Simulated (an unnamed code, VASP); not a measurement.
**VN in two plane-wave programs**

One calculation is typed for both programs; each brings its own data sets and cutoff. How far apart do they land? The cell comes out of the VASP series on this material, whose earlier steps may have relaxed, scaled or displaced it; both programs get it as it stands.

Main program and level: unnamed code; plane waves, with VASP 6.6.1 beside it; relaxation of cell and atoms at LDA, DFT+U.

### 1. The structure

Symmetry: P-6m2, No. 187, hexagonal system. The conventional cell has a = 2.718 Å, b = 2.718 Å, c = 2.624 Å, α = 90.00°, β = 90.00°, γ = 120.00°. Nearest to V lie 6 N at 2.05 Å. N has 6 V at 2.05 Å nearest. Farther neighbours and most contacts between anions are not listed.

### 2. VASP: relaxation of cell and atoms, LDA, DFT+U

The relaxed volume is the usual yardstick between codes: its relative difference is about their pressure difference at one cell divided by the bulk modulus.

Lines of VASP's logs that name or quote its potential files are left out.

The input, INCAR:

```
SYSTEM = VN
PREC = Accurate
ENCUT = 520
EDIFF = 1E-06
NELM = 100
ISMEAR = 0
SIGMA = 0.05
LREAL = .FALSE.
ALGO = Normal
GGA = CA
NBANDS = 16
ISPIN = 2
MAGMOM = 0 -0
LDAU = .TRUE.
LDAUTYPE = 2
LDAUL = 2 -1
LDAUU = 3 0
LDAUJ = 0 0
LDAUPRINT = 1
LASPH = .TRUE.
LMAXMIX = 4
LORBIT = 11
LWAVE = .FALSE.
LCHARG = .FALSE.
KPAR = 4
IBRION = 2
NSW = 60
ISIF = 3
EDIFFG = -0.01
```

The input, POSCAR:

```
VN
1.0
    2.7175463694      0.0000000000      0.0000000000
   -1.3587731848      2.3534641919      0.0000000000
    0.0000000000      0.0000000000      2.6241620836
V N
1 1
Direct
    0.6666666700      0.3333333300      0.0000000000
    0.3333333300      0.6666666700      0.5000000000
```

The input, KPOINTS:

```
Automatic mesh
0
Gamma
9 9 8
0 0 0
```

PAW data sets: V_sv and N (LDA family, release 64).

Started as:

```bash
> mpirun -np 4 vasp_std
```

Numbers of over 12 decimals in the logs are rounded to 6 here.

Output:

```text
[banner, memory and clock lines left out]
running    4 mpi-ranks, on    1 nodes
 distrk:  each k-point on    1 cores,    4 groups
 distr:  one band on    1 cores,    1 groups

 POSCAR found type information on POSCAR V N
 POSCAR found :  2 types and       2 ions
 LDA part: xc-table for (Slater(with rela. corr.)+CA(PZ))
 , standard interpolation
 POSCAR, INCAR and KPOINTS ok, starting setup
 FFT: planning ... GRIDC
 FFT: planning ... GRID_SOFT
 FFT: planning ... GRID
 WAVECAR not read
 entering main loop
       N       E                     dE             d eps       ncg     rms          rms(c)
DAV:   1     0.161157259763E+03    0.16116E+03   -0.11204E+04  3840   0.132E+03
DAV:   2    -0.194234744457E+02   -0.18058E+03   -0.17426E+03  4144   0.387E+02
DAV:   3    -0.241386418300E+02   -0.47152E+01   -0.47003E+01  4440   0.702E+01
DAV:   4    -0.241612362275E+02   -0.22594E-01   -0.22593E-01  4704   0.531E+00
DAV:   5    -0.241614288805E+02   -0.19265E-03   -0.19265E-03  4408   0.455E-01    0.320E+01
DAV:   6    -0.196498547483E+02    0.45116E+01   -0.19126E+01  5232   0.606E+01    0.857E+00
DAV:   7    -0.188097496483E+02    0.84011E+00   -0.46179E+00  4656   0.282E+01    0.930E+00
DAV:   8    -0.187143168964E+02    0.95433E-01   -0.74945E-01  4048   0.118E+01    0.216E+00
DAV:   9    -0.186738890022E+02    0.40428E-01   -0.88016E-02  4448   0.438E+00    0.354E-01
DAV:  10    -0.186735280715E+02    0.36093E-03   -0.54719E-03  4224   0.806E-01    0.338E-01
DAV:  11    -0.186731259189E+02    0.40215E-03   -0.83828E-04  4144   0.383E-01    0.799E-02
DAV:  12    -0.186731366301E+02   -0.10711E-04   -0.28197E-05  4272   0.525E-02    0.131E-02
DAV:  13    -0.186731360538E+02    0.57630E-06   -0.13487E-06  3408   0.164E-02
   1 F= -.18673136E+02 E0= -.18673043E+02  d E =-.186731E+02  mag=    -0.0000
 curvature:   0.00 expect dE= 0.000E+00 dE for cont linesearch  0.000E+00
 trial: gam= 0.00000 g(F)=  0.165E-43 g(S)=  0.103E-04 ort = 0.000E+00 (trialstep = 0.100E+01)
 search vector abs. value=  0.103E-04
 reached required accuracy - stopping structural energy minimisation
```

From OUTCAR (step 2):

```text
ion  position               nearest neighbor table
   1  0.667  0.333  0.000-   2 2.05   2 2.05   2 2.05   2 2.05   2 2.05   2 2.05
   2  0.333  0.667  0.500-   1 2.05   1 2.05   1 2.05   1 2.05   1 2.05   1 2.05

  LATTYP: Found a hexagonal cell.
 ALAT       =     2.7175463694
 C/A-ratio  =     0.9656365437

 Subroutine GETGRP returns: Found 12 space group operations
 (whereof 12 operations were pure point group operations)

The static configuration has the point symmetry D_3h.

 Found     60 irreducible k-points:

   k-points           NKPTS =     60   k-points in BZ     NKDIM =     60   number of bands    NBANDS=     16

   dimension x,y,z NGX =    20 NGY =   20 NGZ =   20
   dimension x,y,z NGXF=    40 NGYF=   40 NGZF=   40

   ENCUT  =  520.0 eV  38.22 Ry    6.18 a.u.   5.05  5.05  4.88*2*pi/ulx,y,z

   NELECT =      18.0000    total number of electrons

 k-points in reciprocal lattice and weights: Automatic mesh
   0.00000000  0.00000000  0.00000000       0.002
   0.11111111 -0.00000000  0.00000000       0.009
   0.22222222  0.00000000  0.00000000       0.009
   0.33333333  0.00000000  0.00000000       0.009
   0.44444444  0.00000000  0.00000000       0.009
   0.11111111  0.11111111  0.00000000       0.009
   0.22222222  0.11111111  0.00000000       0.019
   0.33333333  0.11111111  0.00000000       0.019
   0.44444444  0.11111111  0.00000000       0.009
[...]
0.33333333  0.22222222  0.50000000       0.019
   0.33333333  0.33333333  0.50000000       0.003

atom =   1  type =  1  l = 2

 onsite density matrix

spin component  1

  0.3422 -0.0000  0.0000  0.0000  0.0000
 -0.0000  0.2624  0.0000 -0.0000  0.0000
  0.0000  0.0000  0.3897 -0.0000  0.0000
  0.0000 -0.0000 -0.0000  0.2624  0.0000
  0.0000  0.0000  0.0000  0.0000  0.3422

spin component  2

  0.3423 -0.0000  0.0000  0.0000  0.0000
 -0.0000  0.2624  0.0000 -0.0000  0.0000
  0.0000  0.0000  0.3897 -0.0000  0.0000
  0.0000 -0.0000 -0.0000  0.2624  0.0000
  0.0000  0.0000  0.0000  0.0000  0.3423

 occupancies and eigenvectors

  o =  0.2624  v = -0.0000  0.5699 -0.0000  0.8217  0.0000  0.0000  0.0000  0.0000  0.0000  0.0000      0.0000  0.0000  0.0000  0.0000  0.0000  0.0000  0.0000  0.0000  0.0000  0.0000
  o =  0.2624  v =  0.0000  0.8217 -0.0000 -0.5699 -0.0000  0.0000  0.0000  0.0000  0.0000  0.0000      0.0000  0.0000  0.0000  0.0000  0.0000  0.0000  0.0000  0.0000  0.0000  0.0000
  o =  0.2624  v =  0.0000  0.0000  0.0000  0.0000  0.0000 -0.0000  0.5699  0.0000  0.8217 -0.0000      0.0000  0.0000  0.0000  0.0000  0.0000  0.0000  0.0000  0.0000  0.0000  0.0000
  o =  0.2624  v =  0.0000  0.0000  0.0000  0.0000  0.0000  0.0000  0.8217  0.0000 -0.5699 -0.0000      0.0000  0.0000  0.0000  0.0000  0.0000  0.0000  0.0000  0.0000  0.0000  0.0000
  o =  0.3422  v =  0.7701 -0.0000 -0.0000  0.0000 -0.6379  0.0000  0.0000  0.0000  0.0000  0.0000      0.0000  0.0000  0.0000  0.0000  0.0000  0.0000  0.0000  0.0000  0.0000  0.0000
  o =  0.3422  v =  0.6379  0.0000 -0.0000 -0.0000  0.7701  0.0000  0.0000  0.0000  0.0000  0.0000      0.0000  0.0000  0.0000  0.0000  0.0000  0.0000  0.0000  0.0000  0.0000  0.0000
  o =  0.3423  v =  0.0000  0.0000  0.0000  0.0000  0.0000  0.6538  0.0000 -0.0000 -0.0000  0.7567      0.0000  0.0000  0.0000  0.0000  0.0000  0.0000  0.0000  0.0000  0.0000  0.0000
  o =  0.3423  v =  0.0000  0.0000  0.0000  0.0000  0.0000 -0.7567  0.0000  0.0000 -0.0000  0.6538      0.0000  0.0000  0.0000  0.0000  0.0000  0.0000  0.0000  0.0000  0.0000  0.0000
  o =  0.3897  v =  0.0000  0.0000  1.0000 -0.0000  0.0000  0.0000  0.0000  0.0000  0.0000  0.0000      0.0000  0.0000  0.0000  0.0000  0.0000  0.0000  0.0000  0.0000  0.0000  0.0000
  o =  0.3897  v =  0.0000  0.0000  0.0000  0.0000  0.0000 -0.0000  0.0000 -1.0000  0.0000 -0.0000      0.0000  0.0000  0.0000  0.0000  0.0000  0.0000  0.0000  0.0000  0.0000  0.0000

 average (electrostatic) potential at core
       1 -69.9988       2 -57.3126

 E-fermi :  11.5467

 spin component 1
 k-point     1 :       0.0000    0.0000    0.0000
  band No.  band energies     occupation
    ...
      5      -5.7565      1.00000
      6       7.9174      1.00000
      7       7.9174      1.00000
      8       8.4892      1.00000
      9       9.8389      1.00000
     10      13.5940      0.00000
     11      13.5940      0.00000
     12      15.0051      0.00000
     13      15.0051      0.00000
     14      17.9224      0.00000
    ...

 k-point     2 :       0.1111   -0.0000    0.0000
  band No.  band energies     occupation
    ...
      5      -5.5089      1.00000
      6       7.2624      1.00000
      7       8.0712      1.00000
      8       8.7503      1.00000
      9       9.4439      1.00000
     10      13.5416      0.00000
     11      14.0650      0.00000
     12      14.6454      0.00000
     13      14.8613      0.00000
     14      18.6452      0.00000
    ...

 k-point     3 :       0.2222    0.0000    0.0000
  band No.  band energies     occupation
    ...
      5      -4.8401      1.00000
      6       5.9776      1.00000
      7       8.4623      1.00000
      8       8.7032      1.00000
      9       9.1283      1.00000
     10      13.4112      0.00000
     11      14.0044      0.00000
     12      14.5484      0.00000
     13      14.9708      0.00000
     14      20.0421      0.00000
    ...

 k-point     4 :       0.3333    0.0000    0.0000
  band No.  band energies     occupation
    ...
      5      -3.9736      1.00000
      6       4.6918      1.00000
      7       8.0766      1.00000
      8       8.9040      1.00000
      9       9.2079      1.00000
     10      13.2668      0.00000
     11      13.8374      0.00000
     12      14.2815      0.00000
     13      15.7266      0.00000
     14      21.0023      0.00000
    ...

 k-point     5 :       0.4444    0.0000    0.0000
  band No.  band energies     occupation
    ...
      5      -3.3069      1.00000
      6       3.8482      1.00000
      7       7.7356      1.00000
      8       9.0118      1.00000
      9       9.1845      1.00000
     10      13.1747      0.00000
     11      14.1427      0.00000
     12      14.1630      0.00000
     13      16.1113      0.00000
     14      21.3140      0.00000
    ...

 k-point     6 :       0.1111    0.1111    0.0000
  band No.  band energies     occupation
    ...
      5      -5.0500      1.00000
      6       6.3838      1.00000
      7       8.2557      1.00000
      8       8.9073      1.00000
      9       9.0842      1.00000
     10      13.4061      0.00000
     11      14.1148      0.00000
     12      14.6558      0.00000
     13      14.7670      0.00000
     14      19.7171      0.00000
    ...

  Total       -0.0131372     -0.0131372     -0.0091165      0.0000000      0.0000000     -0.0000000
  in kB       -1.2541152     -1.2541152     -0.8702895      0.0000000      0.0000000     -0.0000000
  external PRESSURE =      -1.1261733 kB  Pullay stress =       0.0000000 kB

  energy-cutoff  :      520.00
  volume of cell :       16.78
      direct lattice vectors                 reciprocal lattice vectors
     2.717546369  0.000000000  0.000000000     0.367979002  0.212452776  0.000000000
    -1.358773185  2.353464192  0.000000000     0.000000000  0.424905551  0.000000000
     0.000000000  0.000000000  2.624162084     0.000000000  0.000000000  0.381074022

 POSITION                                       TOTAL-FORCE (eV/Angst)
 -----------------------------------------------------------------------------------
      1.35877      0.78449      0.00000         0.000000      0.000000      0.000000
     -0.00000      1.56898      1.31208        -0.000000     -0.000000      0.000000
 -----------------------------------------------------------------------------------
    total drift:                               -0.000015      0.000009     -0.000000

  FREE ENERGIE OF THE ION-ELECTRON SYSTEM (eV)
  ---------------------------------------------------
  free  energy   TOTEN  =       -18.6731360538 eV

  energy  without entropy=      -18.6729502632  energy(sigma->0) =      -18.67304316

 reached required accuracy - stopping structural energy minimisation

 total charge
# of ion       s       p       d       tot
------------------------------------------
    1        2.286   6.350   3.158  11.794
    2        1.236   2.499   0.000   3.735
--------------------------------------------------
tot          3.522   8.849   3.158  15.529

 magnetization (x)
# of ion       s       p       d       tot
------------------------------------------
    1       -0.000   0.000  -0.000  -0.000
    2        0.000   0.000   0.000   0.000
--------------------------------------------------
tot          0.000   0.000  -0.000  -0.000

[... 2 further parts left out ...]
```

This run allows spin, but its moments start at zero, where symmetry between the spins tends to hold them, although V can carry a moment. The k-mesh is coarse for a metal. The run keeps the 12 symmetry operations of its start, so it cannot find a distortion of lower symmetry.

(Continued in part 2 of 2.)

[Lines on the potential files, build, host, timing and source positions are cut from VASP's logs without a mark.]

[Logs are printed without paths, hosts, clocks, repeated set-up lines and the standing remarks that a program may print on its own settings, such as how far it seeks lower states.]

[Hosts, paths, dates, database ids (printed as entryN), source tags and the programs' standing remarks are cut or masked in the printed files.]
